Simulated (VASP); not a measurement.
# GdSi2Rh2 with LDA + U: from relaxation to properties, part 2 of 2

How well does LDA + U reproduce what experiment finds for GdSi2Rh2? The cell is relaxed first, and properties follow on it. The start is a computed cell from the Materials Project.

VASP 6.6.1; LDA, DFT+U (Gd f 7 eV, Rh d 4 eV), spin-polarised from a ferromagnetic start; plane waves and PAW (Gd, Si, Rh_pv).

Still holding for the runs below: The cell holds one magnetic atom, so no antiferromagnetic order fits into it.

So far, moment of the cell, from the last line of the log (μB): step 3 (relaxing cell and atoms (LDA + U)) 7.24. The relaxed cell has a = 3.984, c = 9.850 Å (conventional setting).

### Step 7. Density of states (LDA + U)

A density of states needs more k-points than a total energy; ISMEAR = -5 takes tetrahedra, and LORBIT projects the states on the PAW spheres. The mesh is finer than in the run before.

File INCAR:

```
SYSTEM = GdSi2Rh2
PREC = Accurate
ENCUT = 450
EDIFF = 1E-06
NELM = 150
ISMEAR = -5
SIGMA = 0.2
LREAL = .FALSE.
ALGO = Normal
GGA = CA
NBANDS = 46
ISPIN = 2
MAGMOM = 6.936 -0.004 -0.004 0.01 0.01
LDAU = .TRUE.
LDAUTYPE = 2
LDAUL = 3 -1 2
LDAUU = 7 0 4
LDAUJ = 0 0 0
LDAUPRINT = 1
LASPH = .TRUE.
LMAXMIX = 6
AMIX = 0.2
BMIX = 1E-04
AMIX_MAG = 0.8
BMIX_MAG = 1E-04
LORBIT = 11
LWAVE = .FALSE.
LCHARG = .FALSE.
KPAR = 4
NEDOS = 2001
```

File POSCAR:

```
GdSi2Rh2
1.0
   -1.9920775100      1.9920775100      4.9248211140
    1.9920775100     -1.9920775100      4.9248211140
    1.9920775100      1.9920775100     -4.9248211140
Gd Si Rh
1 2 2
Direct
    0.0000000000      0.0000000000      0.0000000000
    0.6239707304      0.6239707304      0.0000000000
    0.3760292696      0.3760292696      0.0000000000
    0.7500000000      0.2500000000      0.5000000000
    0.2500000000      0.7500000000      0.5000000000
```

File KPOINTS:

```
Automatic mesh
0
Gamma
10 10 10
0 0 0
```

Potentials, in the order of the species: Gd, Si and Rh_pv (PBE family, release 64).

Started as:

```console
$ mpirun -np 4 vasp_std
```

Run time: 5 min. Hardware: 4 MPI ranks of Intel Xeon Platinum 8259CL at 2.50GHz (Skylake/Cascade Lake), shared host; peak memory 2.2 GiB.

Flat bands give spikes narrower than the energy grid here, so the curve is not tabled. With tetrahedra the forces and stress of a metal are not exact derivatives of the energy.

This step gave:

```
irreducible k-points                              : 102
free energy (TOTEN)                               : -38.87 eV
Fermi energy                                      : 8.864 eV
pressure                                          : 0.001086 GPa
moment of the cell, from the last line of the log : 7.217 μB
DOS at the Fermi level                            : 1.775 states/eV/cell
```

The finer mesh and the other smearing move the Fermi level by -0.03 eV from the 7×7×7 run, a small shift, which tests the Fermi level alone.

### Step 8. Vibrations at Γ (LDA + U)

Zone-centre modes test whether the atoms sit at a minimum within this cell. IBRION = 6 takes the force constants from differences of forces between displaced cells, so the forces must be tight.

INCAR, as its differences from that of step 7:

```diff
@@ -3,5 +3,5 @@
 ENCUT = 450
-EDIFF = 1E-06
+EDIFF = 1E-08
 NELM = 150
-ISMEAR = -5
+ISMEAR = 1
 SIGMA = 0.2
@@ -10,3 +10,3 @@
 GGA = CA
-NBANDS = 46
+NBANDS = 37
 ISPIN = 2
@@ -29,2 +29,6 @@
 KPAR = 4
-NEDOS = 2001
+IBRION = 6
+NFREE = 2
+POTIM = 0.015
+ISIF = 2
+NSW = 1
```

POSCAR is that of step 7.

File KPOINTS:

```
Automatic mesh
0
Gamma
11 11 11
0 0 0
```

Started as:

```console
$ mpirun -np 4 vasp_std
```

Elapsed: 78 min, on 4 MPI ranks; peak memory 8.2 GiB.

The last energy, forces, stress and levels in OUTCAR belong to the last displaced cell, not to the cell of POSCAR. DFT+U on an f shell has many metastable occupations, and no search among them was made. A U on the itinerant d states of such a compound is hard to justify; it moves the bands at the Fermi level.

This step gave:

| Quantity | Value |
| --- | --- |
| bands | 37 |
| irreducible k-points | 126 |
| pressure of the cell | -0.06267 GPa |
| largest force of the cell | 0.03721 eV/Å |

Modes at Γ, with each element's share of the kinetic energy:

```csv
mode,frequency (cm⁻¹),symmetry,Gd %,Si %,Rh %
1,-0.1,acoustic,37,13,49
2,-0.1,acoustic,37,13,49
3,-0.1,acoustic,37,13,49
4,120.5,Eu,61,2,37
5,120.5,Eu,61,2,37
6,141.6,A2u,62,5,33
7,169.4,Bg,0,0,100
8,219.3,Eg,0,23,77
9,219.3,Eg,0,23,77
10,329.3,A2u,0,82,18
11,350.2,Eu,1,84,14
12,350.2,Eu,1,84,14
13,361.4,Eg,0,77,23
14,361.4,Eg,0,77,23
15,443.9,A1g,0,100,0
```

Displacements in mode 4 (120.5 cm⁻¹), the largest set to 1:
```
Gd1 -0.64  1.00  0.00
Si2  0.20 -0.32  0.00
Si3  0.20 -0.32  0.00
Rh4  0.44 -0.68  0.00
Rh5  0.44 -0.68  0.00
```

Displacements in mode 11 (350.2 cm⁻¹), the largest set to 1:
```
Gd1 -0.08  0.02  0.00
Si2  1.00 -0.20  0.00
Si3  1.00 -0.20  0.00
Rh4 -0.21  0.04  0.00
Rh5 -0.21  0.04  0.00
```

The three acoustic modes lie within 0.1 cm⁻¹ of zero, and all others are real. By the characters of their eigenvectors the optical modes sort into (cm⁻¹) Raman active: Bg 169, Eg 219, Eg 361, A1g 444; infrared active: Eu 121, A2u 142, A2u 329, Eu 350. B labels carry no number here, since it depends on the setting of the axes. With a centre of inversion no mode is active in both.

### Step 9. Field gradients at the nuclei (LDA + U)

Field gradients probe how far the charge around each nucleus departs from cubic symmetry; LASPH keeps the non-spherical terms inside the spheres.

INCAR, as its differences from that of step 8:

```diff
@@ -3,3 +3,3 @@
 ENCUT = 450
-EDIFF = 1E-08
+EDIFF = 1E-07
 NELM = 150
@@ -29,6 +29,2 @@
 KPAR = 4
-IBRION = 6
-NFREE = 2
-POTIM = 0.015
-ISIF = 2
-NSW = 1
+LEFG = .TRUE.
```

POSCAR is that of step 8.

File KPOINTS:

```
Automatic mesh
0
Gamma
7 7 7
0 0 0
```

Started as:

```console
$ mpirun -np 4 vasp_std
```

The job ended after 1.9 min (4 MPI ranks; peak memory 1.4 GiB).

This step gave:

```
SCF cycles                                        : 21
irreducible k-points                              : 40
free energy (TOTEN)                               : -38.85 eV
Fermi energy                                      : 8.894 eV
pressure                                          : -0.04171 GPa
moment of the cell, from the last line of the log : 7.245 μB
```

Electric field gradients, by row:

| atom | Vxx (V/Å²) | Vyy (V/Å²) | Vzz (V/Å²) | asymmetry |
| --- | --- | --- | --- | --- |
| Gd1 | 36.88 | 36.88 | -73.75 | 0 |
| Si2 | -5.153 | -5.153 | 10.31 | 0 |
| Si3 | -5.153 | -5.153 | 10.31 | 0 |
| Rh4 | 4.033 | 4.029 | -8.061 | 0.001 |
| Rh5 | 4.033 | 4.029 | -8.061 | 0.001 |

The largest gradient, -73.75 V/Å², sits on Gd1; times the quadrupole moment of a nucleus that has one, it gives the coupling that NMR and NQR see.

### Step 10. Independent-particle dielectric function (LDA + U)

LOPTICS sums transitions from filled to empty bands. The mesh is finer than in the run before. NBANDS is raised for it.

INCAR, as its differences from that of step 9:

```diff
@@ -3,3 +3,3 @@
 ENCUT = 450
-EDIFF = 1E-07
+EDIFF = 1E-06
 NELM = 150
@@ -10,3 +10,3 @@
 GGA = CA
-NBANDS = 37
+NBANDS = 68
 ISPIN = 2
@@ -29,2 +29,4 @@
 KPAR = 4
-LEFG = .TRUE.
+LOPTICS = .TRUE.
+NEDOS = 1500
+CSHIFT = 0.1
```

POSCAR is that of step 9.

File KPOINTS:

```
Automatic mesh
0
Gamma
10 10 10
0 0 0
```

Started as:

```console
$ mpirun -np 4 vasp_std
```

Elapsed: 7.6 min, on 4 MPI ranks; peak memory 6.2 GiB; 30 min of CPU time.

These are independent-particle spectra without excitons or local fields, and fine structure depends on the mesh and on CSHIFT. The intraband (Drude) part is not in this spectrum.

Numbers from this step:

```
SCF cycles                                        : 19
bands                                             : 68
irreducible k-points                              : 102
free energy (TOTEN)                               : -38.87 eV
energy at zero smearing                           : -38.87 eV
Fermi energy                                      : 8.873 eV
pressure                                          : -0.02949 GPa
moment of the cell, from the last line of the log : 7.216 μB
```

Table of imaginary dielectric function by photon energy; read off at these points:

```
photon energy (eV)     xx     zz
              0.00      0      0
              0.50   29.5   48.1
              0.69   27.7   53.2
              1.00   26.8   38.9
              1.39   28.3   18.8
              1.50   27.0   16.3
              2.00   20.4   10.6
              2.50   11.9   6.41
              3.00   13.3   5.54
              3.50   10.2   6.32
              4.00   8.29   7.73
              4.50   8.62   8.14
              5.00   7.80   9.02
              5.50   7.95   9.80
              6.00   7.67   8.88
              6.50   7.10   8.62
              7.00   6.55   7.78
              7.50   6.19   6.73
              8.00   6.09   6.17
              8.50   6.40   5.24
              9.00   5.82   4.61
              9.50   4.91   4.36
             10.00   4.32   3.89
             10.50   3.92   3.26
             11.00   3.18   2.99
             11.50   2.60   2.60
             12.00   2.28   2.22
             12.50   2.06   2.02
             13.00   1.87   1.77
             13.50   1.73   1.47
             14.00   1.62   1.19
             14.50   1.55   1.07
             15.00   1.55   1.04
             15.50   1.42   1.04
             16.00   1.22   1.10
             16.50   1.06  0.947
             17.00   1.09  0.812
             17.50  0.929  0.808
             18.00  0.905  0.905
             18.50  0.860  0.969
             19.00  0.823  0.953
             19.50  0.787  0.916
             20.00  0.825  0.835
             20.50  0.862  0.838
             21.00  0.742  0.900
             21.50  0.674  0.823
             22.00  0.658  0.756
             22.50  0.847  0.963
             23.00  0.879   1.04
             23.50  0.926   1.01
             24.00  0.944   1.08
             24.50   1.07   1.09
```

The real dielectric function by photon energy:

```
photon energy (eV)       xx      zz
               0.0     73.1    64.8
               0.5     35.0    48.9
               1.0     19.4   -1.93
               1.5     9.52   -2.39
               2.0     3.63   0.491
               2.5     1.87    1.54
               3.0     4.00    5.08
               3.5     1.25    6.35
               4.0     1.98    6.07
               4.5     1.80    4.76
               5.0     2.34    5.00
               5.5     2.10    3.74
               6.0    0.839    1.04
               6.5    0.717   0.917
               7.0    0.290  -0.232
               7.5    0.491  -0.874
               8.0   0.0245   -1.19
               8.5   -0.340   -1.44
               9.0    -1.39   -1.45
               9.5    -1.58   -1.44
              10.0    -1.47   -1.50
              10.5    -2.08   -1.55
              11.0    -1.79   -1.40
              11.5    -1.66   -1.44
              12.0    -1.35   -1.16
              12.5    -1.12   -1.20
              13.0   -0.960   -1.07
              13.5   -0.789  -0.992
              14.0   -0.671  -0.736
              14.5   -0.537  -0.450
              15.0   -0.529  -0.264
              15.5   -0.512  -0.122
              16.0   -0.505  -0.113
              16.5   -0.340  -0.114
              17.0   -0.247  0.0207
              17.5   -0.229   0.242
              18.0  -0.0689   0.309
              18.5  -0.0323   0.308
              19.0   0.0497   0.300
              19.5    0.139   0.299
              20.0    0.273   0.344
              20.5    0.201   0.433
              21.0    0.218   0.432
              21.5    0.319   0.421
              22.0    0.477   0.559
              22.5    0.539   0.645
              23.0    0.561   0.584
              23.5    0.581   0.500
              24.0    0.458   0.484
              24.5    0.689   0.473
```

### Step 11. Outcome

| Item | Value |
| --- | --- |
| relaxed volume | 15.63 Å³/atom |
| relaxed conventional cell a, b, c | 3.984, 3.984, 9.850 Å |
| space group after relaxing, within 0.02 Å | I4/mmm (No. 139) |
| moment of the cell (10×10×10 mesh) | 7.22 μB |
| largest site moment (10×10×10 mesh) | 6.93 μB on Gd1 |
| band gap | none, a metal |
| DOS at the Fermi level | 1.77 states/eV/cell |
| highest zone-centre mode | 444 cm⁻¹ |
| largest field gradient Vzz | -73.75 V/Å² on Gd1 |

What this shows: With LDA + U, GdSi2Rh2 relaxes to 15.63 Å³/atom in space group I4/mmm, comes out as a metal and keeps moments of up to 6.93 μB (10×10×10 mesh). Band structure (LDA + U), spin up: Of the bands kept, 3 cross the Fermi level on this path. Band structure (LDA + U), spin down: Of the bands kept, 2 cross the Fermi level on this path. Vibrations at Γ (LDA + U): The highest mode in this list at Γ, 443.9 cm⁻¹, is mostly motion of Si (100 % of the kinetic energy). Spin-orbit coupling is left out, and with elements this heavy it would split and shift bands near the Fermi level. Only the typed magnetic starts were tried, so the magnetic ground state may differ and with it the other results. Only ferromagnetic starts were used, while the crystal orders antiferromagnetically, so what depends on the order belongs to another state. Modes at Γ alone can't show that the crystal is stable at other wave vectors. In such a metal, moments, volume and the states at the Fermi level hinge on the chosen U. No search among competing phases was made, and a listed structure need not be the one stable at ambient conditions. All values are for a static lattice at zero temperature.

Comparison with the measured values:

| quantity | measured | LDA, DFT+U |
| --- | --- | --- |
| lattice constant a (Å) | 4.042 | 3.984 (-1.4 %) |
| lattice constant c (Å) | 9.986 | 9.850 (-1.4 %) |

Measured values from arxiv:1612.00781 (2016).

Verdict: The lattice constant a is off by -1.4 %. The lattice constant c is off by -1.4 %. The runs are ferromagnetic and the sample is antiferromagnetic, so the match is not graded. Zero-point motion and thermal expansion are not in the computed lattice constants.

[Lines on the potential files, build, host, timing and source positions are cut from VASP's logs without a mark.]

[Logs are printed without paths, hosts, clocks, repeated set-up lines and the standing remarks that a program may print on its own settings, such as how far it seeks lower states.]

[Hosts, paths, dates, database ids (printed as entryN), source tags and the programs' standing remarks are cut or masked in the printed files.]

[A measured line is paired with the nearest computed mode of its activity, which favours agreement.]

[In band tables of VASP the shares of atoms and orbitals are scaled to a sum of 1 inside the atoms' spheres.]
